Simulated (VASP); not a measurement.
# Sr16P7O4 (a cell with a defect) in VASP: notebook

Runs on Sr16P7O4 (a cell with a defect). Level: HSE06. Tasks: electric field gradients.

All numbers are computed with VASP 6.6.1; they aren't measurements. Logs are shortened: lines on timing, memory, paths and dates and some standing lists are left out, and cuts for length are marked.

## (1) The cell of the first run

The cell holds a defect, 27 atoms: a = 9.423 Å, b = 9.423 Å, c = 8.497 Å, α = 106.09°, β = 106.09°, γ = 90.00°.

## (2) Electric field gradients, HSE06, collinear spin

POSCAR

```
Sr16P7O4
1.0
    0.0000000000     -9.4227214235      0.0000000000
    9.4227214235      0.0000000000      0.0000000000
   -2.3556803559      2.3556803559      7.8170850661
Sr P O
16 7 4
Direct
    0.3370803968      0.3110039880      0.3713956984
    0.1420509411      0.1885674813      0.6563033595
    0.2300268396      0.0015827927     -0.0048626362
   -0.0015230266      0.2712139659      0.0065429361
    0.3066807291      0.8620155056      0.3525059764
    0.1751999590      0.6409925821      0.6445753452
    0.2791906101      0.5096193268      0.0422669487
   -0.0069036025      0.7259072388     -0.0310753505
    0.8299739040      0.3204328008      0.3454208897
    0.6703775900      0.1233310916      0.6233962289
    0.7656015073     -0.0027726217      0.0025791787
    0.4910085550      0.2204171119     -0.0358127968
    0.8818940016      0.8365307201      0.3537960174
    0.6435914563      0.6671382550      0.6069958540
    0.7357073644      0.4944935115     -0.0240373776
    0.5036244642      0.7731660717      0.0030427598
    0.4276517759      0.4426789053      0.7486944167
    0.0728680910      0.0774894738      0.2763903423
    0.4490656964      0.9162569515      0.7248141342
    0.0800788170      0.5756669582      0.2739389285
    0.9235638632      0.4270104621      0.7281214753
    0.5558722714      0.0879223104      0.2632792172
    0.9226281158      0.9274636458      0.7301115827
    0.2426365344      0.2479240969     -0.0228677317
    0.2548076495      0.7545230537      0.0181010128
    0.7555479036      0.2610497294      0.0359531298
    0.7640565231      0.7572149689      0.0481579435
```

INCAR.step1

```
ALGO = Normal
EDIFF = 1E-5
ENCUT = 520
GGA = PE
ISIF = 2
ISMEAR = -1
ISPIN = 2
LASPH = True
LCHARG = False
LORBIT = 11
LREAL = Auto
LUSENCCL = False
LWAVE = True
MAGMOM = 0.03 0.02 0 0 0.03 0.03 0 0 0.01 0.03 0 0 0.02 0.04 0 0 -0.01 -0.01 -0.01 -0.02 -0.01 -0.02 -0.01 0 0 0 0
NBANDS = 132
NELM = 150
NUPDOWN = 1.0
PREC = Accurate
SIGMA = 0.01
```

INCAR.step2

```
ALGO = Normal
EDIFF = 1E-8
ENCUT = 520
GGA = PE
HFSCREEN = 0.2079
ISIF = 2
ISMEAR = -1
ISPIN = 2
ISTART = 1
LASPH = True
LCHARG = False
LEFG = True
LHFCALC = True
LORBIT = 11
LREAL = Auto
LUSENCCL = False
LWAVE = False
MAGMOM = 0.03 0.02 0 0 0.03 0.03 0 0 0.01 0.03 0 0 0.02 0.04 0 0 -0.01 -0.01 -0.01 -0.02 -0.01 -0.02 -0.01 0 0 0 0
NBANDS = 132
NELM = 150
NUPDOWN = 1.0
PREC = Accurate
PRECFOCK = Fast
SIGMA = 0.01
```

KPOINTS

```
k-points
0
Gamma
  1 1 1
```

Potentials or basis: VASP PAW PBE potentials, release 64 (Sr_sv, P, O).

Run with:

```
cat potpaw_PBE.64/Sr_sv/POTCAR potpaw_PBE.64/P/POTCAR potpaw_PBE.64/O/POTCAR > POTCAR
cp INCAR.step1 INCAR
mpirun -np 1 vasp_std > vasp.out
cp INCAR.step2 INCAR
mpirun -np 1 vasp_std > vasp.out
```

OUTCAR:

```text
EDIFF = 1E-8
   ENCUT = 520
   GGA = PE
   HFSCREEN = 0.2079
   ISIF = 2
   ISMEAR = -1
   ISPIN = 2
   ISTART = 1
   LASPH = True
   LHFCALC = True
   LORBIT = 11
   LREAL = Auto
   NELM = 150
   NUPDOWN = 1.0
   PREC = Accurate
   PRECFOCK = Fast

 ion  position               nearest neighbor table
   1  0.337  0.311  0.371-  17 2.97  22 3.08  18 3.10  24 3.10   3 3.58  20 3.58   7 3.70   4 3.72
                             2 3.82   6 3.92  10 3.99  12 3.99  14 4.08   5 4.20   9 4.71   9 4.72
   2  0.142  0.189  0.656-  24 2.52  18 2.98  21 3.10  17 3.37   4 3.50  23 3.51  12 3.54   3 3.68
                             7 3.70   1 3.82   9 3.83  19 3.90  13 3.92   5 4.04   6 4.31  10 4.41
   3  0.230  0.002  0.995-  24 2.37  25 2.40  18 3.07  23 3.08  22 3.22  12 3.32   8 3.34   4 3.35
                            16 3.36  19 3.43   5 3.53   1 3.58   2 3.68   6 3.77  11 4.39   7 4.70
   4  0.998  0.271  0.007-  26 2.38  24 2.39  21 3.04  20 3.07  18 3.24  15 3.25   3 3.35   7 3.36
                            23 3.37  11 3.38   2 3.50   9 3.58   1 3.72  10 3.74   8 4.38  12 4.71
   5  0.307  0.862  0.353-  25 2.64  19 2.97  18 3.05  20 3.24   3 3.53  22 3.54   7 3.58   8 3.65
                            16 3.83  10 3.95  13 4.01   2 4.04  14 4.06   6 4.07   1 4.20
   6  0.175  0.641  0.645-  20 2.91  25 2.93  17 3.11  19 3.45  21 3.45   8 3.55  16 3.62  23 3.65
                             3 3.77   7 3.79   1 3.92  13 3.98   5 4.07   9 4.16   2 4.31  14 4.52
   7  0.279  0.510  0.042-  24 2.38  25 2.38  20 3.03  17 3.10   4 3.36  12 3.40   8 3.40  16 3.41
                             5 3.58  21 3.58   1 3.70   2 3.70   6 3.79  15 4.49   3 4.70   3 4.77
   8  0.993  0.726  0.969-  25 2.39  27 2.43  21 2.93  23 3.09  20 3.20  15 3.29  11 3.34   3 3.34
                             7 3.40  18 3.53   6 3.55  13 3.59   5 3.65  14 3.75   4 4.38  16 4.71
   9  0.830  0.320  0.345-  26 2.43  21 2.99  22 3.18  18 3.29  11 3.50   4 3.58  20 3.65  12 3.76
                            15 3.83   2 3.83  10 3.96  14 4.10   6 4.16  13 4.60   1 4.71   1 4.72
  10  0.670  0.123  0.623-  22 2.87  23 3.10  26 3.25  19 3.29  21 3.48  11 3.62  12 3.65   4 3.74
                            15 3.84  17 3.87   5 3.95  13 3.95   9 3.96   1 3.99  14 4.27   2 4.41
  11  0.766  0.997  0.003-  27 2.40  26 2.43  23 3.01  18 3.11  19 3.19  16 3.25  22 3.30  12 3.34
                             8 3.34   4 3.38   9 3.50  13 3.62  10 3.62  14 3.79   3 4.39  15 4.68
  12  0.491  0.220  0.964-  24 2.38  26 2.40  19 2.97  22 3.05  17 3.10   3 3.32  11 3.34   7 3.40
                            15 3.42   2 3.54  10 3.65   9 3.76   1 3.99  16 4.32   4 4.71   4 4.77
  13  0.882  0.837  0.354-  27 2.42  23 2.98  20 3.13  18 3.21   8 3.59  11 3.62  15 3.80  16 3.88
                            22 3.92   2 3.92  10 3.95   6 3.98   5 4.01  14 4.10   9 4.60   9 4.87
  14  0.644  0.667  0.607-  19 3.10  23 3.33  27 3.46  17 3.58  21 3.60   8 3.75  11 3.79  15 3.81
[... 9 lines left out ...]
  19  0.449  0.916  0.725-  16 2.96   5 2.97  12 2.97  14 3.10  11 3.19  10 3.29   3 3.43   6 3.45
                             2 3.90
  20  0.080  0.576  0.274-   6 2.91   7 3.03   4 3.07  13 3.13   8 3.20   5 3.24  15 3.45   1 3.58
                             9 3.65
  21  0.924  0.427  0.728-   8 2.93   9 2.99   4 3.04  15 3.05   2 3.10   6 3.45  10 3.48   7 3.58
                            14 3.60
  22  0.556  0.088  0.263-  10 2.87  12 3.05   1 3.08  16 3.11   9 3.18   3 3.22  11 3.30   5 3.54
                            13 3.92
  23  0.923  0.927  0.730-  13 2.98  11 3.01   3 3.08   8 3.09  10 3.10  14 3.33   4 3.37   2 3.51
                             6 3.65
  24  0.243  0.248  0.977-   3 2.37   7 2.38  12 2.38   4 2.39   2 2.52   1 3.10
  25  0.255  0.755  0.018-   7 2.38   8 2.39  16 2.39   3 2.40   5 2.64   6 2.93
  26  0.756  0.261  0.036-   4 2.38  15 2.39  12 2.40   9 2.43  11 2.43  10 3.25
  27  0.764  0.757  0.048-  15 2.38  16 2.39  11 2.40  13 2.42   8 2.43  14 3.46

  LATTYP: Found a base centered monoclinic cell.
 ALAT       =    13.3257404316
 B/A-ratio  =     1.0000000000
 C/A-ratio  =     0.6376658001
 COS(beta)  =    -0.3920548977

  Lattice vectors:

 A1 = (   0.0000000000,  -9.4227214235,   0.0000000000)
 A2 = (   9.4227214235,   0.0000000000,   0.0000000000)
 A3 = (  -2.3556803559,   2.3556803559,   7.8170850661)

Analysis of symmetry for initial positions (statically):
=====================================================================
 Subroutine PRICEL returns:
 Original cell was already a primitive cell.

 Routine SETGRP: Setting up the symmetry group for a
 base centered monoclinic supercell.

 Subroutine GETGRP returns: Found  1 space group operations
 (whereof  1 operations were pure point group operations)
 out of a pool of  4 trial point group operations.

The static configuration has the point symmetry C_1 .

Analysis of symmetry for dynamics (positions and initial velocities):
=====================================================================
 Subroutine PRICEL returns:
 Original cell was already a primitive cell.

 Routine SETGRP: Setting up the symmetry group for a
 base centered monoclinic supercell.

 Subroutine GETGRP returns: Found  1 space group operations
 (whereof  1 operations were pure point group operations)
 out of a pool of  4 trial point group operations.

[... 204 lines left out ...]

 k-point     1 :       0.0000    0.0000    0.0000
  band No.  band energies     occupation
      1     -35.4293      1.00000
      2     -34.9688      1.00000
      3     -34.9672      1.00000
      4     -34.9328      1.00000
      5     -34.8310      1.00000
      6     -34.6988      1.00000
[... 113 lines left out ...]
    120       5.9436      0.00000
    121       6.0192      0.00000
 Fermi energy:         3.1597223130

 spin component 2

 k-point     1 :       0.0000    0.0000    0.0000
  band No.  band energies     occupation
      1     -35.4031      1.00000
      2     -34.9457      1.00000
      3     -34.9413      1.00000
      4     -34.9111      1.00000
      5     -34.8055      1.00000
      6     -34.6729      1.00000
[... 113 lines left out ...]
    120       6.0869      0.00000
    121       6.1475      0.00000
 [bands above 121 left out]

------------------------ aborting loop because EDIFF is reached ----------------------------------------

  FORCE on cell =-STRESS in cart. coord.  units (eV):
  Direction    XX          YY          ZZ          XY          YZ          ZX
  --------------------------------------------------------------------------------------
  -------------------------------------------------------------------------------------
  Total       19.1185694     19.0108573     14.9747091      0.5517895      0.9717131     -1.0291294
  in kB       44.1335063     43.8848627     34.5677758      1.2737566      2.2431127     -2.3756532
  external PRESSURE =      40.8620483 kB  Pullay stress =       0.0000000 kB

 VOLUME and BASIS-vectors are now :
 -----------------------------------------------------------------------------
  energy-cutoff  :      520.00
  volume of cell :      694.06
      direct lattice vectors                 reciprocal lattice vectors
     0.000000000 -9.422721424  0.000000000     0.000000000 -0.106126453  0.031981231
     9.422721424  0.000000000  0.000000000     0.106126453  0.000000000  0.031981231
    -2.355680356  2.355680356  7.817085066    -0.000000000  0.000000000  0.127924922

 POSITION                                       TOTAL-FORCE (eV/Angst)
 -----------------------------------------------------------------------------------
      2.05561     -2.30133      2.90323         0.114454     -0.047952     -0.004563
      0.23078      0.20753      5.13038        -0.052424     -0.034578     -0.087072
     -2.32931      0.17675      7.77907        -0.028489     -0.055546     -0.067684
      2.54016     -9.39296      0.05115        -0.057221     -0.007300      0.040700
      7.29214     -2.05938      2.75557        -0.041655     -0.108642      0.109387
      4.52148     -0.13245      5.03870         0.041385      0.035231     -0.017076
[... 19 lines left out ...]
      2.37510     -7.03462      0.28105        -0.027325      0.015478     -0.165270
      7.02158     -7.08605      0.37645         0.016450     -0.018278     -0.129621
 -----------------------------------------------------------------------------------
    total drift:                               -0.003421      0.001170     -0.007796

  FREE ENERGIE OF THE ION-ELECTRON SYSTEM (eV)
  ---------------------------------------------------
  free  energy   TOTEN  =      -139.7254590220 eV

  energy  without entropy=     -139.7254590220  energy(sigma->0) =     -139.72545902

 Electric field gradients (V/A^2)
---------------------------------------------------------------------
 ion       V_xx      V_yy      V_zz      V_xy      V_xz      V_yz
---------------------------------------------------------------------
   1      12.613   -14.646     2.033   -11.278   -36.684    -5.143
   2      51.013    49.829  -100.842     0.966   -15.517    -6.948
   3    -136.883    62.429    74.454     3.554    19.564    22.471
   4      61.945  -134.318    72.373    11.847     4.543   -30.961
   5      17.924    37.771   -55.695     6.960    15.746    26.209
   6      19.390    17.131   -36.521    -5.061    25.268    18.828
[... 19 lines left out ...]
  26     -11.384   -24.414    35.798     6.691     6.395     3.083
  27     -18.721   -16.149    34.871    -2.460    -3.433     2.050
---------------------------------------------------------------------

 Electric field gradients after diagonalization (V/A^2)
 (convention: |V_zz| > |V_xx| > |V_yy|)
----------------------------------------------------------------------
 ion       V_xx      V_yy      V_zz     asymmetry (V_yy - V_xx)/ V_zz
----------------------------------------------------------------------
   1     -35.833    -9.014    44.847       0.598
   2      53.420    49.297  -102.716       0.040
   3      93.073    45.617  -138.690       0.342
   4      77.433    62.184  -139.617       0.109
   5      48.575    16.192   -64.767       0.500
   6      29.667    22.047   -51.714       0.147
[... 19 lines left out ...]
  26     -27.239    -9.666    36.906       0.476
  27     -20.278   -14.907    35.184       0.153
----------------------------------------------------------------------

           NMR quadrupolar parameters

 Cq : quadrupolar parameter    Cq=e*Q*V_zz/h
 eta: asymmetry parameters     (V_yy - V_xx)/ V_zz
 Q  : nuclear electric quadrupole moment in mb (millibarn)
----------------------------------------------------------------------
 ion       Cq(MHz)       eta       Q (mb)
----------------------------------------------------------------------
   1       0.108       0.598       1.000
   2      -0.248       0.040       1.000
   3      -0.335       0.342       1.000
   4      -0.338       0.109       1.000
   5      -0.157       0.500       1.000
   6      -0.125       0.147       1.000
[... 19 lines left out ...]
  26       0.089       0.476       1.000
  27       0.085       0.153       1.000
----------------------------------------------------------------------

 total charge

# of ion       s       p       d       tot
------------------------------------------
    1        2.022   5.815   0.209   8.046
    2        2.016   5.826   0.219   8.061
    3        2.023   5.868   0.268   8.159
    4        2.024   5.869   0.273   8.166
    5        2.019   5.824   0.215   8.058
    6        2.012   5.818   0.206   8.036
[... 19 lines left out ...]
   26        1.563   3.506   0.000   5.069
   27        1.564   3.500   0.000   5.064
--------------------------------------------------
tot         45.693 118.148   3.834 167.675

 magnetization (x)

# of ion       s       p       d       tot
------------------------------------------
    1        0.001   0.002   0.027   0.029
    2        0.001   0.002   0.032   0.035
    3       -0.000   0.002  -0.000   0.001
    4       -0.000   0.001  -0.001   0.000
    5        0.001   0.003   0.031   0.035
    6        0.000   0.002   0.028   0.030
[... 19 lines left out ...]
   26       -0.000  -0.001   0.000  -0.001
   27       -0.000  -0.000   0.000  -0.000
--------------------------------------------------
tot         -0.003  -0.052   0.233   0.178
```

Run time: 5.9 min. Hardware: 1 × NVIDIA H100 80GB with 1 thread of Intel Xeon Platinum 8481C at 2.70GHz (Sapphire Rapids), shared host; peak memory 1.6 GiB.

What came out:

```
Free energy                                           : -139.7255 eV
Pressure                                              : 4.1 GPa
Largest force                                         : 0.183 eV/Å
Net moment                                            : 1.00 μB per cell
Site moments                                          : Sr +0.03, +0.04, +0.00, -0.00, +0.02 (each value once); P -0.01; O -0.00 μB
Largest electric field gradient by atom               : Sr +44.8, -102.7, -138.7, -139.6, -64.8, -51.7, -150.6, -95.6, -119.1, +51.1, -96.8, -125.5, -117.7, +57.1, -123.2, -127.3; P -17.3, +14.2, -22.6, +37.8, -31.3, -33.3, +24.1; O +46.5, +46.4, +36.9, +35.2 V/Å²
Valence electrons inside the program's atomic spheres : Sr 8.05, 8.06, 8.16, 8.17, 8.04, 8.14, 8.07, 7.98 (each value once); P 2.54, 2.55, 2.53 (each value once); O 5.07, 5.06 (each value once)
```

Forces in eV/Å, atoms in the order of the input:
```
Sr   0.114 -0.048 -0.005
Sr  -0.052 -0.035 -0.087
Sr  -0.028 -0.056 -0.068
Sr  -0.057 -0.007  0.041
Sr  -0.042 -0.109  0.109
Sr   0.041  0.035 -0.017
Sr  -0.003 -0.091  0.062
Sr   0.027  0.014  0.042
Sr   0.099  0.012  0.153
Sr   0.055  0.036  0.024
Sr   0.024  0.025  0.037
Sr   0.069 -0.023  0.050
Sr  -0.019  0.103  0.127
Sr  -0.065 -0.027 -0.138
Sr  -0.011  0.063  0.086
Sr  -0.101  0.014  0.104
P   -0.001 -0.040 -0.096
P    0.005  0.057  0.023
P    0.040  0.093 -0.092
P   -0.071  0.069  0.064
P    0.023 -0.008 -0.114
P   -0.059 -0.018  0.059
P    0.013 -0.072 -0.068
O   -0.012  0.001  0.064
O    0.021  0.014 -0.068
O   -0.027  0.015 -0.165
O    0.016 -0.018 -0.130
```

Electric field gradients, principal values (V/Å²):
| atom | least | middle | greatest (by size) |
| --- | --- | --- | --- |
| 1 Sr | -9.014 | -35.833 | 44.847 |
| 2 Sr | 49.297 | 53.420 | -102.716 |
| 3 Sr | 45.617 | 93.073 | -138.690 |
| 4 Sr | 62.184 | 77.433 | -139.617 |
| 5 Sr | 16.192 | 48.575 | -64.767 |
| 6 Sr | 22.047 | 29.667 | -51.714 |
| 7 Sr | 8.951 | 141.604 | -150.555 |
| 8 Sr | 37.316 | 58.262 | -95.577 |
| 9 Sr | 34.438 | 84.655 | -119.093 |
| 10 Sr | -3.245 | -47.885 | 51.130 |
| 11 Sr | 44.690 | 52.108 | -96.798 |
| 12 Sr | 29.994 | 95.467 | -125.461 |
| 13 Sr | 51.385 | 66.343 | -117.729 |
| 14 Sr | -13.941 | -43.199 | 57.140 |
| 15 Sr | 34.084 | 89.132 | -123.216 |
| 16 Sr | 38.802 | 88.527 | -127.329 |
| 17 P | 6.687 | 10.574 | -17.261 |
| 18 P | -0.803 | -13.357 | 14.160 |
| 19 P | 3.015 | 19.601 | -22.617 |
| 20 P | -1.143 | -36.687 | 37.830 |
| 21 P | 3.552 | 27.749 | -31.302 |
| 22 P | 3.132 | 30.188 | -33.320 |
| 23 P | -0.155 | -23.901 | 24.056 |
| 24 O | -22.948 | -23.511 | 46.459 |
| 25 O | -18.208 | -28.229 | 46.437 |
| 26 O | -9.666 | -27.239 | 36.906 |
| 27 O | -14.907 | -20.278 | 35.184 |

Caveat: the k points lie up to 0.80 Å⁻¹ apart, too coarse for converged energies, forces and pressures; without QUAD_EFG the Cq values of the log hold for a quadrupole moment of 1 mb, not for the nuclei; the PAW data sets were made with another functional, which shifts forces and pressure a little; the total moment is fixed, so each spin has its own Fermi level and the state may be an excited one.

(Part 1 of 2 ends here.)
